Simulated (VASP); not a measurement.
# FeRu (P-6m2) in VASP: further runs

One crystal, FeRu, is run at these levels: PBEsol; tasks: single point.

All numbers are computed with VASP 6.6.1; they aren't measurements. Logs are shortened: lines on timing, memory, paths and dates and some standing lists are left out, and cuts for length are marked.

## 1. The cell of the first run

The structure is hexagonal, space group P-6m2 (No. 187). Conventional cell: a = 2.564 Å, b = 2.564 Å, c = 3.948 Å, α = 90.00°, β = 90.00°, γ = 120.00°. Fe (site symmetry -6m2) has 6 Ru at 2.47 Å and 6 Fe at 2.56 Å as nearest neighbours. Ru (site symmetry -6m2) has 6 Fe at 2.47 Å and 6 Ru at 2.56 Å as nearest neighbours.

The cell comes from a database or a generator and needn't be the stable form of this composition.

## 2. Single point, PBEsol (strain -0.030 along x and y, -0.030 along z, atoms carried along)

INCAR reads:

```
PREC = Accurate
ENCUT = 520
EDIFF = 1E-7
ISMEAR = 0
SIGMA = 0.15
LREAL = False
LASPH = True
NELM = 100
ALGO = Fast
ISIF = 2
LWAVE = False
LCHARG = False
GGA = PS
NBANDS = 18
```

KPOINTS reads:

```
regular mesh
0
Gamma
  21 21 12
```

POSCAR reads:

```
FeRu
1.0
    2.5635173779      0.0000000000      0.0000000000
   -1.2817586889      2.2200711723      0.0000000000
    0.0000000000      0.0000000000      3.9481201900
Fe Ru
1 1
Direct
    0.0000000000      0.0000000000      0.5000000000
    0.6666666667      0.3333333333      0.0000000000
```

Potentials or basis: VASP PAW PBE potentials, release 64 (Fe, Ru_pv).

On the command line:

```bash
$ cat potpaw_PBE.64/Fe/POTCAR potpaw_PBE.64/Ru_pv/POTCAR > POTCAR
$ mpirun -np 1 vasp_std > vasp.out
```

OUTCAR:

```text
PREC = Accurate
   ENCUT = 520
   EDIFF = 1E-7
   ISMEAR = 0
   LREAL = False
   LASPH = True
   NELM = 100
   ISIF = 2
   GGA = PS

 ion  position               nearest neighbor table
   1  0.000  0.000  0.500-   2 2.47   2 2.47   2 2.47   2 2.47   2 2.47   2 2.47
   2  0.667  0.333  0.000-   1 2.47   1 2.47   1 2.47   1 2.47   1 2.47   1 2.47

  LATTYP: Found a hexagonal cell.
 ALAT       =     2.5635173779
 C/A-ratio  =     1.5401183639

  Lattice vectors:

 A1 = (   2.5635173779,   0.0000000000,   0.0000000000)
 A2 = (  -1.2817586889,   2.2200711723,   0.0000000000)
 A3 = (   0.0000000000,   0.0000000000,   3.9481201900)

Analysis of symmetry for initial positions (statically):
=====================================================================
 Subroutine PRICEL returns:
 Original cell was already a primitive cell.

 Routine SETGRP: Setting up the symmetry group for a
 hexagonal supercell.

 Subroutine GETGRP returns: Found 12 space group operations
 (whereof 12 operations were pure point group operations)
 out of a pool of 24 trial point group operations.

The static configuration has the point symmetry D_3h.

Analysis of symmetry for dynamics (positions and initial velocities):
=====================================================================
 Subroutine PRICEL returns:
 Original cell was already a primitive cell.

 Routine SETGRP: Setting up the symmetry group for a
 hexagonal supercell.

 Subroutine GETGRP returns: Found 12 space group operations
 (whereof 12 operations were pure point group operations)
 out of a pool of 24 trial point group operations.

The dynamic configuration has the point symmetry D_3h.

 Subroutine INISYM returns: Found 12 space group operations
 (whereof 12 operations are pure point group operations),
 and found     1 'primitive' translations

----------------------------------------------------------------------------------------

                                     Primitive cell

  volume of cell :      22.4695

  direct lattice vectors                    reciprocal lattice vectors
     2.563517378  0.000000000  0.000000000     0.390089027  0.225218005  0.000000000
    -1.281758689  2.220071172  0.000000000     0.000000000  0.450436010  0.000000000
     0.000000000  0.000000000  3.948120190     0.000000000  0.000000000  0.253285096

  length of vectors
     2.563517378  2.563517378  3.948120190     0.450436010  0.450436010  0.253285096

  position of ions in fractional coordinates (direct lattice)
     0.000000000  0.000000000  0.500000000
     0.666666667  0.333333333  0.000000000

  ion indices of the primitive-cell ions
   primitive index   ion index
                 1           1
                 2           2

----------------------------------------------------------------------------------------

 KPOINTS: regular mesh

Automatic generation of k-mesh.
 Grid dimensions read from file:
 generate k-points for:   21   21   12

 Generating k-lattice:

  Cartesian coordinates                     Fractional coordinates (reciprocal lattice)
     0.018575668  0.010724667  0.000000000     0.047619048  0.000000000  0.000000000
     0.000000000  0.021449334  0.000000000     0.000000000  0.047619048  0.000000000
     0.000000000  0.000000000  0.021107091     0.000000000  0.000000000  0.083333333

  Length of vectors
     0.021449334  0.021449334  0.021107091

  Shift w.r.t. Gamma in fractional coordinates (k-lattice)
     0.000000000  0.000000000  0.000000000

 Subroutine IBZKPT returns following result:
 ===========================================

 Found    336 irreducible k-points:

 Following reciprocal coordinates:
            Coordinates               Weight
  0.000000  0.000000  0.000000      1.000000
  0.047619  0.000000  0.000000      6.000000
  0.095238  0.000000  0.000000      6.000000
  0.142857  0.000000  0.000000      6.000000
  0.190476  0.000000  0.000000      6.000000
  0.238095  0.000000  0.000000      6.000000
[... 16 lines left out ...]
  0.142857  0.095238  0.000000     12.000000
  0.190476  0.095238  0.000000     12.000000
 [... further k-points ...]
   k-points           NKPTS =    336   k-points in BZ     NKDIM =    336   number of bands    NBANDS=     18
   number of dos      NEDOS =    301   number of ions     NIONS =      2
   total plane-waves  NPLWV =  12000
   dimension x,y,z NGX =    20 NGY =   20 NGZ =   30
   dimension x,y,z NGXF=    40 NGYF=   40 NGZF=   60
   ions per type =               1   1
   NGX,Y,Z   is equivalent  to a cutoff of  12.97, 12.97, 12.63 a.u.
   NGXF,Y,Z  is equivalent  to a cutoff of  25.94, 25.94, 25.26 a.u.
 SYSTEM =  unknown system
   PREC   = accura    normal or accurate (medium, high low for compatibility)
   ISTART =      0    job   : 0-new  1-cont  2-samecut
   ICHARG =      2    charge: 1-file 2-atom 10-const
   ISPIN  =      1    spin polarized calculation?
   LNONCOLLINEAR =      F non collinear calculations
   LSORBIT =      F    spin-orbit coupling
   LASPH  =      T    aspherical Exc in radial PAW
   ENCUT  =  520.0 eV  38.22 Ry    6.18 a.u.   4.77  4.77  7.34*2*pi/ulx,y,z
   NELM   =    100;   NELMIN=  2; NELMDL= -5     # of ELM steps
   EDIFF  = 0.1E-06   stopping-criterion for ELM
   LREAL  =      F    real-space projection
   EDIFFG = 0.1E-05   stopping-criterion for IOM
   NSW    =      0    number of steps for IOM
   IBRION =     -1    ionic relax: 0-MD 1-quasi-New 2-CG
   NFREE  =      0    steps in history (QN), initial steepest desc. (CG)
   ISIF   =      2    stress and relaxation
   ISYM   =      2    0-nonsym 1-usesym 2-fastsym
   POTIM  = 0.5000    time-step for ionic-motion
   TEBEG  =    0.0;   TEEND  =   0.0 temperature during run
   PSTRESS=    0.0 pullay stress
   NELECT =      22.0000    total number of electrons
   NUPDOWN=      -1.0000    fix difference up-down
   EMIN   =  10.00;   EMAX   =-10.00  energy-range for DOS
   EFERMI =   0.00;   METHOD = LEGACY
   ISMEAR =     0;   SIGMA  =   0.15  broadening in eV -4-tet -1-fermi 0-gaus
   EFERMI_NEDOS =   21; number of points for ismear=-14 and -15
   IALGO  =     68    algorithm
   IMIX   =      4    mixing-type and parameters
     AMIX     =   0.40;   BMIX     =  1.00
     AMIX_MAG =   1.60;   BMIX_MAG =  1.00
  volume/ion in A,a.u.               =      11.23        75.82
  Fermi-wavevector in a.u.,A,eV,Ry     =   1.625616  3.071968 35.955114  2.642626
  Thomas-Fermi vector in A             =   2.718710
   LORBIT       =      0    0 simple, 1 ext, 2 COOP (PROOUT), +10 PAW based schemes
   GGA     = PS    functional components
   LHFCALC =     F    Hartree Fock is set to
   AEXX    =    0.0000 exact exchange contribution
   IVDW    =     0    specifies the selected vdW correction
   LEPSILON=     F    determine dielectric tensor
   LRPA    =     F    only Hartree local field effects (RPA)
 non-spin polarized calculation
 RMM-DIIS sequential band-by-band and
 Gauss-broadening in eV      SIGMA  =   0.15
  energy-cutoff  :      520.00
  volume of cell :       22.47
 maximum number of plane-waves:       626
 NGX is ok and might be reduce to    20
   NGX =  9   NGY =  9   NGZ = 15

 number of electron      22.0000005 magnetization

 Free energy of the ion-electron system (eV)
  ---------------------------------------------------
  ext. energy  EPLUGINS =         0.00000000
  ---------------------------------------------------
  free energy    TOTEN  =       -18.89321315 eV

  energy without entropy =      -18.86944227  energy(sigma->0) =      -18.88132771

 E-fermi :  11.0649     XC(G=0): -14.4659

 val. band max:       11.0646098658   @ k =   0.2381   0.0476   0.1667
 cond. band min:      11.0673231913   @ k =   0.3333   0.0000   0.0833
 fundamental gap:      0.0027133255
 Fermi energy:        11.0649316702

 k-point     1 :       0.0000    0.0000    0.0000
  band No.  band energies     occupation
      1     -32.1458      2.00000
      2     -31.4781      2.00000
      3     -31.4781      2.00000
      4       2.2646      2.00000
      5       4.6936      2.00000
      6       8.3127      2.00000
[... 10 lines left out ...]
     17      21.8541      0.00000
     18      27.1990      0.00000

 k-point     2 :       0.0476    0.0000    0.0000
  band No.  band energies     occupation
      1     -32.1419      2.00000
      2     -31.5075      2.00000
      3     -31.4848      2.00000
      4       2.3535      2.00000
      5       4.7633      2.00000
      6       8.1943      2.00000
[... 10 lines left out ...]
     17      21.8461      0.00000
     18      27.3711      0.00000

 k-point     3 :       0.0952    0.0000    0.0000
  band No.  band energies     occupation
      1     -32.1304      2.00000
      2     -31.5925      2.00000
      3     -31.5041      2.00000
      4       2.6132      2.00000
      5       4.9612      2.00000
      6       7.9154      2.00000
[... 10 lines left out ...]
     17      21.8221      0.00000
     18      27.8157      0.00000

 k-point     4 :       0.1429    0.0000    0.0000
  band No.  band energies     occupation
      1     -32.1125      2.00000
      2     -31.7244      2.00000
      3     -31.5342      2.00000
      4       3.0212      2.00000
      5       5.2435      2.00000
      6       7.6001      2.00000
[... 375 lines left out ...]
      4       3.2589      2.00000
      5       5.4194      2.00000
      6       7.3734      2.00000
[... 10 lines left out ...]
     17      21.7653      0.00000
     18      28.1539      0.00000

 k-point    23 :       0.1429    0.0952    0.0000
  band No.  band energies     occupation
      1     -32.0803      2.00000
      2     -31.9394      2.00000
      3     -31.6043      2.00000
      4       3.7689      2.00000
      5       5.7084      2.00000
      6       7.0980      2.00000
[... 10 lines left out ...]
     17      21.7256      0.00000
     18      27.1447      0.00000

 k-point    24 :       0.1905    0.0952    0.0000
  band No.  band energies     occupation
      1     -32.1040      2.00000
      2     -32.0555      2.00000
      3     -31.6555      2.00000
      4       4.3379      2.00000
      5       5.8274      2.00000
      6       7.0655      2.00000
[... 10 lines left out ...]
     17      21.6786      0.00000
     18      25.5061      0.00000

 [... further k-points ...]
[... 5 lines left out ...]
  --------------------------------------------------------------------------------------
  -------------------------------------------------------------------------------------
  Total        2.2407635      2.2407635      2.4575213      0.0000000      0.0000000      0.0000000
  in kB      159.7765616    159.7765616    175.2323731      0.0000000      0.0000000      0.0000000
  external PRESSURE =     164.9284987 kB  Pullay stress =       0.0000000 kB

 VOLUME and BASIS-vectors are now :
 -----------------------------------------------------------------------------
  energy-cutoff  :      520.00
  volume of cell :       22.47
      direct lattice vectors                 reciprocal lattice vectors
     2.563517378  0.000000000  0.000000000     0.390089027  0.225218005  0.000000000
    -1.281758689  2.220071172  0.000000000     0.000000000  0.450436010  0.000000000
     0.000000000  0.000000000  3.948120190     0.000000000  0.000000000  0.253285096

 POSITION                                       TOTAL-FORCE (eV/Angst)
 -----------------------------------------------------------------------------------
      0.00000      0.00000      1.97406         0.000000      0.000000      0.000000
      1.28176      0.74002      0.00000         0.000000      0.000000      0.000000
 -----------------------------------------------------------------------------------
    total drift:                               -0.000000      0.000000      0.000000

  FREE ENERGIE OF THE ION-ELECTRON SYSTEM (eV)
  ---------------------------------------------------
  free  energy   TOTEN  =       -18.8932131472 eV

  energy  without entropy=      -18.8694422711  energy(sigma->0) =      -18.88132771
```

Run time: 1.7 min. Hardware: 1 thread of Intel Xeon Platinum 8375C at 2.90GHz (Ice Lake), shared host; peak memory 0.25 GiB.

What came out:

- Free energy: -18.8932 eV
- Pressure: 16.5 GPa
- Band gap on the k mesh: none (metal or under the smearing width)

Levels at points of the mesh, in eV from the Fermi level:
```tsv
k point	band 8	band 9	band 10	band 11	band 12	band 13	band 14	band 15
(0.00, 0.00, 0.00)	-1.73	-1.32	-1.32	-1.28	-1.28	1.15	1.15	1.30
(0.00, 0.00, 0.50)	-3.00	-2.03	-2.03	-1.97	0.18	0.18	0.92	0.92
```

Caveat: so large a pressure means that the cell lies far from this level's equilibrium, or that cutoff or potentials fall short; the potentials were made for another functional, which shifts forces and pressure.

## 3. Single point, PBEsol (strain -0.030 along x and y, -0.015 along z, atoms carried along)

INCAR reads:

```
PREC = Accurate
ENCUT = 520
EDIFF = 1E-6
ISMEAR = 0
SIGMA = 0.15
LREAL = F
LASPH = T
NELM = 100
ALGO = Fast
ISIF = 2
LWAVE = F
LCHARG = F
GGA = PS
NBANDS = 18
```

KPOINTS reads:

```
Automatic mesh
0
Gamma
  21 21 12
```

Changes to POSCAR since step 2:

```diff
@@ -4,3 +4,3 @@
    -1.2817586889      2.2200711723      0.0000000000
-    0.0000000000      0.0000000000      3.9481201900
+    0.0000000000      0.0000000000      4.0091735950
 Fe Ru
```

Potentials or basis: VASP PAW PBE potentials, release 64 (Fe, Ru_pv).

On the command line:

```bash
$ cat potpaw_PBE.64/Fe/POTCAR potpaw_PBE.64/Ru_pv/POTCAR > POTCAR
$ mpirun -np 1 vasp_std > vasp.out
```

Run time: 99 s. Hardware: 1 thread of Intel Xeon Platinum 8375C at 2.90GHz (Ice Lake), shared host; peak memory 0.25 GiB.

The run converged. Its results:

| Item | Value |
| --- | --- |
| Free energy | -18.9189 eV |
| Pressure | 10.5 GPa |
| Band gap on the k mesh | none (metal or under the smearing width) |

Stress tensor (GPa, compression positive):
```
12.62  0.00  0.00
 0.00 12.62  0.00
 0.00  0.00  6.22
```

Levels at points of the mesh, in eV from the Fermi level:
| k point | band 8 | band 9 | band 10 | band 11 | band 12 | band 13 | band 14 | band 15 |
| --- | --- | --- | --- | --- | --- | --- | --- | --- |
| (0.00, 0.00, 0.00) | -1.80 | -1.29 | -1.29 | -1.16 | -1.16 | 1.08 | 1.13 | 1.13 |
| (0.00, 0.00, 0.50) | -2.99 | -1.97 | -1.91 | -1.91 | 0.16 | 0.16 | 0.90 | 0.90 |

Caveat: the PAW data sets were made with another functional, which shifts forces and pressure a little.
